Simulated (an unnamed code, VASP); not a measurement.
# CrCl3 in two plane-wave programs, part 2 of 2

Wanted: the spread between two codes on one cell, functional and k mesh. The cell is taken from a series of VASP runs on this material, whose earlier steps may have relaxed, scaled or displaced it; both programs get it as it stands.

VASP 6.6.1 and the unnamed code.

So far. Step 2 (unnamed code: single point, PBE, DFT+U): The run ends at a pressure of 2.64 GPa, with forces up to 0.27 eV/Å.

In doubt: warnings of the run leave room for a lower electronic state, so energies may not be the lowest and differences between runs may mislead.

### Step 3. VASP: single point, PBE, DFT+U

Level of this step: PBE, DFT+U (Cr d 3.5 eV), spin-polarised from an antiferromagnetic start; plane waves and PAW (Cr_pv, Cl) (VASP).

The same cell, functional, mesh and smearing now go to VASP, with its own data sets and cutoff.

Lines of VASP's logs that name or quote its potential files are left out.

INCAR reads:

```
SYSTEM = CrCl3
PREC = Normal
ENCUT = 350
EDIFF = 1E-06
NELM = 150
ISMEAR = -1
SIGMA = 0.1
LREAL = .FALSE.
ALGO = Normal
GGA = PE
NBANDS = 84
ISPIN = 2
MAGMOM = 3 -3 -3 3 0 0 0 0 0 0 0 0 0 0 0 0
LDAU = .TRUE.
LDAUTYPE = 2
LDAUL = 2 -1
LDAUU = 3.5 0
LDAUJ = 0 0
LDAUPRINT = 1
LASPH = .TRUE.
LMAXMIX = 4
LORBIT = 11
LWAVE = .FALSE.
LCHARG = .TRUE.
KPAR = 4
AMIX = 0.2
BMIX = 1E-04
AMIX_MAG = 0.8
BMIX_MAG = 1E-04
```

POSCAR reads:

```
CrCl3
1.0
    2.9980550308      1.7309278791      5.9617363935
   -5.9961100616      3.4618557582     11.9234727870
   -2.9980550308     -1.7309278791     11.9234727870
Cr Cl
4 12
Direct
    0.3334694100      0.0000000000      0.3334694100
    0.3334694100      0.5000000000      0.3334694100
    0.6665305900      0.0000000000      0.6665305900
    0.6665305900      0.5000000000      0.6665305900
    0.7189922000      0.8218606200      0.4306540800
    0.7189922000      0.3218606200      0.4306540800
    0.9256246800      0.1441690600      0.2810078000
    0.9256246800      0.6441690600      0.2810078000
    0.0743753200      0.8558309400      0.7189922000
    0.0743753200      0.3558309400      0.7189922000
    0.5693459200      0.6776915600      0.9256246800
    0.5693459200      0.1776915600      0.9256246800
    0.2810078000      0.1781393800      0.5693459200
    0.2810078000      0.6781393800      0.5693459200
    0.4306540800      0.3223084400      0.0743753200
    0.4306540800      0.8223084400      0.0743753200
```

KPOINTS reads:

```
Automatic mesh
0
Gamma
6 3 6
0 0 0
```

Potentials, in the order of the species: Cr_pv and Cl (PBE family, release 64).

Command:

```bash
$ mpirun -np 4 vasp_std
```

Numbers of over 12 decimals in the logs are rounded to 6 here.

The log of the run:

```text
[banner, memory and clock lines left out]
running    4 mpi-ranks, on    1 nodes
 distrk:  each k-point on    1 cores,    4 groups
 distr:  one band on    1 cores,    1 groups

 POSCAR found type information on POSCAR CrCl
 POSCAR found :  2 types and      16 ions
 LDA part: xc-table for (Slater+PW92), standard interpolation
|                                                                             |
|           W    W    AA    RRRRR   N    N  II  N    N   GGGG   !!!           |
|           W    W   A  A   R    R  NN   N  II  NN   N  G    G  !!!           |
|           W    W  A    A  R    R  N N  N  II  N N  N  G       !!!           |
|           W WW W  AAAAAA  RRRRR   N  N N  II  N  N N  G  GGG   !            |
|           WW  WW  A    A  R   R   N   NN  II  N   NN  G    G                |
|           W    W  A    A  R    R  N    N  II  N    N   GGGG   !!!           |
|                                                                             |
|     Your reciprocal lattice and k-lattice belong to different lattice       |
|     classes:                                                                |
|                                                                             |
|        The reciprocal lattice is simple monoclinic,                         |
|        whereas your k-lattice is rhombohedral (trigonal).                   |
|                                                                             |
|     Results are often still useful ...                                      |
|                                                                             |

 POSCAR, INCAR and KPOINTS ok, starting setup
 FFT: planning ... GRIDC
 FFT: planning ... GRID_SOFT
 FFT: planning ... GRID
 WAVECAR not read
 entering main loop
       N       E                     dE             d eps       ncg     rms          rms(c)
DAV:   1     0.113311377682E+04    0.11331E+04   -0.54602E+04 22032   0.109E+03
DAV:   2     0.516426955523E+02   -0.10815E+04   -0.10239E+04 22700   0.316E+02
DAV:   3    -0.699096566737E+02   -0.12155E+03   -0.12008E+03 21216   0.112E+02
DAV:   4    -0.731473256571E+02   -0.32377E+01   -0.32310E+01 21432   0.198E+01
DAV:   5    -0.732466825910E+02   -0.99357E-01   -0.99328E-01 24636   0.344E+00    0.291E+01
DAV:   6    -0.694077445605E+02    0.38389E+01   -0.31573E+01 24156   0.280E+01    0.194E+01
DAV:   7    -0.701008584409E+02   -0.69311E+00   -0.35256E+00 22736   0.845E+00    0.156E+01
DAV:   8    -0.702824480256E+02   -0.18159E+00   -0.11385E+00 21672   0.441E+00    0.931E+00
DAV:   9    -0.704116430224E+02   -0.12919E+00   -0.47302E-01 24776   0.613E+00    0.539E+00
DAV:  10    -0.704594322600E+02   -0.47789E-01   -0.16765E-01 21756   0.344E+00    0.990E-01
DAV:  11    -0.704532545092E+02    0.61778E-02   -0.26819E-02 19696   0.629E-01    0.821E-01
DAV:  12    -0.704507147984E+02    0.25397E-02   -0.15765E-02 20608   0.370E-01    0.615E-01
DAV:  13    -0.704506154013E+02    0.99397E-04   -0.29023E-03 20976   0.247E-01    0.262E-01
DAV:  14    -0.704504889070E+02    0.12649E-03   -0.12648E-03 23048   0.242E-01    0.104E-01
DAV:  15    -0.704505733994E+02   -0.84492E-04   -0.28373E-04 21816   0.656E-02    0.423E-02
DAV:  16    -0.704505661425E+02    0.72570E-05   -0.32721E-05 20568   0.237E-02    0.254E-02
DAV:  17    -0.704505761068E+02   -0.99643E-05   -0.20667E-05 21636   0.281E-02    0.283E-02
DAV:  18    -0.704505755845E+02    0.52220E-06   -0.55118E-06 17968   0.106E-02
   1 F= -.70450576E+02 E0= -.70450572E+02  d E =-.640932E-05  mag=     0.0000
```

From OUTCAR (step 3):

```text
ion  position               nearest neighbor table
   1  0.333  0.000  0.333-   5 2.35   9 2.35  15 2.35   7 2.35  14 2.35  12 2.35
   2  0.333  0.500  0.333-   6 2.35  10 2.35  16 2.35   8 2.35  13 2.35  11 2.35
   3  0.667  0.000  0.667-  13 2.35   7 2.35  11 2.35   9 2.35   6 2.35  16 2.35
   4  0.667  0.500  0.667-  14 2.35   8 2.35  12 2.35  10 2.35   5 2.35  15 2.35
   5  0.719  0.822  0.431-   1 2.35   4 2.35
   6  0.719  0.322  0.431-   2 2.35   3 2.35
   7  0.926  0.144  0.281-   3 2.35   1 2.35
   8  0.926  0.644  0.281-   4 2.35   2 2.35
   9  0.074  0.856  0.719-   1 2.35   3 2.35
  10  0.074  0.356  0.719-   2 2.35   4 2.35
  11  0.569  0.678  0.926-   3 2.35   2 2.35
  12  0.569  0.178  0.926-   4 2.35   1 2.35
  13  0.281  0.178  0.569-   3 2.35   2 2.35
  14  0.281  0.678  0.569-   4 2.35   1 2.35
  15  0.431  0.322  0.074-   1 2.35   4 2.35
  16  0.431  0.822  0.074-   2 2.35   3 2.35

  LATTYP: Found a simple monoclinic cell.
 ALAT       =     6.8939644702
 B/A-ratio  =     0.8697622518
 C/A-ratio  =     1.3253250072
 COS(beta)  =    -0.1837387991

 Subroutine GETGRP returns: Found  2 space group operations
 (whereof  2 operations were pure point group operations)

The static configuration has the point symmetry S_2 .

 Found     56 irreducible k-points:

   k-points           NKPTS =     56   k-points in BZ     NKDIM =     56   number of bands    NBANDS=     84

   dimension x,y,z NGX =    32 NGY =   64 NGZ =   60
   dimension x,y,z NGXF=    64 NGYF=  128 NGZF=  120

   ENCUT  =  350.0 eV  25.72 Ry    5.07 a.u.  10.52 21.03 18.94*2*pi/ulx,y,z

   NELECT =     132.0000    total number of electrons

 k-points in reciprocal lattice and weights: Automatic mesh
   0.00000000  0.00000000  0.00000000       0.009
   0.16666667 -0.00000000  0.00000000       0.019
   0.33333333 -0.00000000  0.00000000       0.019
   0.50000000 -0.00000000  0.00000000       0.009
  -0.00000000  0.33333333  0.00000000       0.019
   0.16666667  0.33333333  0.00000000       0.019
  -0.16666667  0.33333333  0.00000000       0.019
   0.33333333  0.33333333  0.00000000       0.019
  -0.33333333  0.33333333  0.00000000       0.019
[...]
-0.33333333  0.33333333  0.50000000       0.019
   0.50000000  0.33333333  0.50000000       0.019

atom =   1  type =  1  l = 2

 onsite density matrix

spin component  1

  0.7311  0.2866  0.0003 -0.0008 -0.0012
  0.2866  0.5313 -0.0014  0.0007  0.0015
  0.0003 -0.0014  0.9338  0.0009  0.0003
 -0.0008  0.0007  0.0009  0.5323 -0.2853
 -0.0012  0.0015  0.0003 -0.2853  0.7324

spin component  2

  0.0918 -0.0739  0.0005  0.0004  0.0002
 -0.0739  0.1424  0.0002 -0.0005 -0.0006
  0.0005  0.0002  0.0354 -0.0001  0.0003
  0.0004 -0.0005 -0.0001  0.1418  0.0732
[...]
6 -93.1398       7 -93.1288       8 -93.1288       9 -93.1288      10 -93.1288
      11 -93.1393      12 -93.1393      13 -93.1398      14 -93.1398      15 -93.1393
      16 -93.1393

 E-fermi :   2.1941

 spin component 1
 k-point     1 :       0.0000    0.0000    0.0000
  band No.  band energies     occupation
    ...
     62       0.5053      1.00000
     63       0.5441      1.00000
     64       0.6682      1.00000
     65       0.7092      1.00000
     66       0.7328      1.00000
     67       3.6839      0.00000
     68       3.7177      0.00000
     69       3.7657      0.00000
     70       3.8089      0.00000
     71       5.0096      0.00000
    ...

 k-point     2 :       0.1667   -0.0000    0.0000
  band No.  band energies     occupation
    ...
     62       0.5118      1.00000
     63       0.5443      1.00000
     64       0.5852      1.00000
     65       0.6569      1.00000
     66       0.7123      1.00000
     67       3.6792      0.00000
     68       3.7162      0.00000
     69       3.7428      0.00000
     70       3.8197      0.00000
     71       5.0148      0.00000
    ...

 k-point     3 :       0.3333   -0.0000    0.0000
  band No.  band energies     occupation
    ...
     62       0.4336      1.00000
     63       0.5313      1.00000
     64       0.6002      1.00000
     65       0.6602      1.00000
     66       0.7408      1.00000
     67       3.6650      0.00000
     68       3.6955      0.00000
     69       3.7694      0.00000
     70       3.8039      0.00000
     71       5.0278      0.00000
    ...

 k-point     4 :       0.5000   -0.0000    0.0000
  band No.  band energies     occupation
    ...
     62       0.4398      1.00000
     63       0.5399      1.00000
     64       0.6607      1.00000
     65       0.6940      1.00000
     66       0.7299      1.00000
     67       3.6495      0.00000
     68       3.7042      0.00000
     69       3.7527      0.00000
     70       3.8219      0.00000
     71       5.0358      0.00000
    ...

 k-point     5 :      -0.0000    0.3333    0.0000
  band No.  band energies     occupation
    ...
     62       0.5230      1.00000
     63       0.5902      1.00000
     64       0.6097      1.00000
     65       0.7146      1.00000
     66       0.7413      1.00000
     67       3.6602      0.00000
     68       3.7104      0.00000
     69       3.7714      0.00000
     70       3.8274      0.00000
     71       4.9118      0.00000
    ...

 k-point     6 :       0.1667    0.3333    0.0000
  band No.  band energies     occupation
    ...
     62       0.5088      1.00000
     63       0.5348      1.00000
     64       0.5861      1.00000
     65       0.6853      1.00000
     66       0.7198      1.00000
     67       3.6511      0.00000
     68       3.7008      0.00000
     69       3.7693      0.00000
     70       3.8052      0.00000
     71       4.9163      0.00000
    ...

  Total        6.9721770      7.0898494      6.5603176     -0.1080505     -0.0184676      0.0049435
  in kB       30.0889059     30.5967292     28.3114988     -0.4662991     -0.0796980      0.0213340
  external PRESSURE =      29.6657113 kB  Pullay stress =       0.0000000 kB

  energy-cutoff  :      350.00
  volume of cell :      371.26
      direct lattice vectors                 reciprocal lattice vectors
     2.998055031  1.730927879  5.961736393     0.166774791  0.096287470  0.055912122
    -5.996110062  3.461855758 11.923472787    -0.083387395  0.144431205  0.000000000
    -2.998055031 -1.730927879 11.923472787     0.000000000 -0.192574941  0.055912122

 POSITION                                       TOTAL-FORCE (eV/Angst)
 -----------------------------------------------------------------------------------
      0.00000      0.00000      5.96417        -0.005546     -0.002651     -0.015668
     -2.99806      1.73093     11.92591        -0.005546     -0.002651     -0.015668
      0.00000      0.00000     11.92104         0.005546      0.002651      0.015668
     -2.99806      1.73093     17.88278         0.005546      0.002651      0.015668
     -4.06351      3.34426     19.22077         0.077493      0.144751      0.268399
     -1.06546      1.61333     13.25903         0.077493      0.144751      0.268399
      1.06814      1.61488     10.58792        -0.087288      0.163558     -0.290846
     -1.92991      3.34581     16.54965        -0.087288      0.163558     -0.290846
     -7.06425      1.84698     19.22077         0.087288     -0.163558      0.290846
     -4.06620      0.11605     13.25903         0.087288     -0.163558      0.290846
     -5.13166      1.72938     22.51139         0.163412     -0.016445     -0.267453
     -2.13360     -0.00155     16.54965         0.163412     -0.016445     -0.267453
     -1.93260      0.11760     10.58792        -0.077493     -0.144751     -0.268399
     -4.93065      1.84853     16.54965        -0.077493     -0.144751     -0.268399
     -0.86445      1.73248      7.29729        -0.163412      0.016445      0.267453
     -3.86251      3.46341     13.25903        -0.163412      0.016445      0.267453
 -----------------------------------------------------------------------------------
    total drift:                               -0.000000      0.000000     -0.000000

  FREE ENERGIE OF THE ION-ELECTRON SYSTEM (eV)
  ---------------------------------------------------
  free  energy   TOTEN  =       -70.4505755845 eV

  energy  without entropy=      -70.4505691752  energy(sigma->0) =      -70.45057238

 total charge
# of ion       s       p       d       tot
------------------------------------------
    1        0.273   6.279   3.939  10.491
    2        0.273   6.279   3.939  10.491
    3        0.273   6.279   3.939  10.491
    4        0.273   6.279   3.939  10.491
    5        1.604   3.531   0.000   5.135
    6        1.604   3.531   0.000   5.135
    7        1.604   3.532   0.000   5.136
    8        1.604   3.532   0.000   5.136
    9        1.604   3.532   0.000   5.136
   10        1.604   3.532   0.000   5.136
   11        1.604   3.531   0.000   5.135
   12        1.604   3.531   0.000   5.135
   13        1.604   3.531   0.000   5.135
   14        1.604   3.531   0.000   5.135
   15        1.604   3.531   0.000   5.135
   16        1.604   3.531   0.000   5.135
--------------------------------------------------
tot         20.338  67.491  15.757 103.587

 magnetization (x)
# of ion       s       p       d       tot
------------------------------------------
    1        0.028   0.031   2.951   3.010
    2       -0.028  -0.031  -2.951  -3.010
    3       -0.028  -0.031  -2.951  -3.010
    4        0.028   0.031   2.951   3.010
    5       -0.001  -0.048   0.000  -0.049
    6        0.001   0.048   0.000   0.049
    7        0.000  -0.000   0.000  -0.000
    8       -0.000   0.000   0.000   0.000
    9       -0.000   0.000   0.000   0.000
   10        0.000  -0.000   0.000  -0.000
   11        0.001   0.048   0.000   0.049
   12       -0.001  -0.048   0.000  -0.049
   13        0.001   0.048   0.000   0.049
   14       -0.001  -0.048   0.000  -0.049
   15       -0.001  -0.048   0.000  -0.049
   16        0.001   0.048   0.000   0.049
--------------------------------------------------
tot          0.000   0.000   0.000   0.000

[... 1 further part left out ...]
```

The run ends at a pressure of 2.97 GPa, with forces up to 0.34 eV/Å.

### Step 4. Side by side

Known differences besides the potentials themselves: U acts on the PAW sphere in VASP and on atomic orbitals in the unnamed code, so only states and trends compare; the data sets hold 140 valence electrons in the unnamed code (default PAW (the set named soft_2) files) and 132 in VASP; the cutoff is 420 eV in the unnamed code and 350 eV in VASP (PREC = Normal); site moments are counted in spheres of each program's own size. Total energies have different zeros and are not compared.

The two programs side by side:

| quantity | unnamed code | VASP | difference |
| --- | --- | --- | --- |
| pressure (GPa) | 2.64 | 2.97 | -0.33 |
| gap on the k mesh (eV) | 2.559 | 2.819 | -0.260 |
| moment on Cr1 (μB) | 2.80 | 3.01 | -0.21 |
| moment on Cr2 (μB) | -2.80 | -3.01 | +0.21 |
| moment on Cr3 (μB) | -2.80 | -3.01 | +0.21 |
| moment on Cr4 (μB) | 2.80 | 3.01 | -0.21 |
| moment on Cl5 (μB) | -0.06 | -0.05 | -0.01 |
| moment on Cl6 (μB) | 0.06 | 0.05 | +0.01 |
| moment on Cl11 (μB) | 0.06 | 0.05 | +0.01 |
| moment on Cl12 (μB) | -0.06 | -0.05 | -0.01 |

Forces on 10 of the 16 atoms, those with the largest forces and the largest differences (eV/Å; atoms numbered as in POSCAR):

| atom | unnamed code x, y, z | VASP x, y, z |
| --- | --- | --- |
| Cl5 | 0.059, 0.111, 0.194 | 0.077, 0.145, 0.268 |
| Cl6 | 0.059, 0.111, 0.194 | 0.077, 0.145, 0.268 |
| Cl7 | -0.070, 0.135, -0.225 | -0.087, 0.164, -0.291 |
| Cl8 | -0.070, 0.135, -0.225 | -0.087, 0.164, -0.291 |
| Cl9 | 0.070, -0.135, 0.225 | 0.087, -0.164, 0.291 |
| Cl10 | 0.070, -0.135, 0.225 | 0.087, -0.164, 0.291 |
| Cl11 | 0.125, -0.016, -0.193 | 0.163, -0.016, -0.267 |
| Cl12 | 0.125, -0.016, -0.193 | 0.163, -0.016, -0.267 |
| Cl13 | -0.059, -0.111, -0.194 | -0.077, -0.145, -0.268 |
| Cl16 | -0.125, 0.016, 0.193 | -0.163, 0.016, 0.267 |

The forces differ by 40 meV/Å r.m.s., which is 24.7 % of the r.m.s. force of 0.16 eV/Å (both taken over all components). A gap on the mesh is an upper bound, since the band edges may lie between its points.

### Step 5. Outcome

```json
{
 "r.m.s. force difference (single point, PBE, DFT+U)": "40 meV/Å",
 "difference in gap on the k mesh (single point, PBE, DFT+U)": "-0.26 eV"
}
```

The r.m.s. force difference is 40 meV/Å (single point, PBE, DFT+U). How closely two codes agree says nothing of how well the functional describes the real material.

[Lines on the potential files, build, host, timing and source positions are cut from VASP's logs without a mark.]

[Logs are printed without paths, hosts, clocks, repeated set-up lines and the standing remarks that a program may print on its own settings, such as how far it seeks lower states.]

[Hosts, paths, dates, database ids (printed as entryN), source tags and the programs' standing remarks are cut or masked in the printed files.]
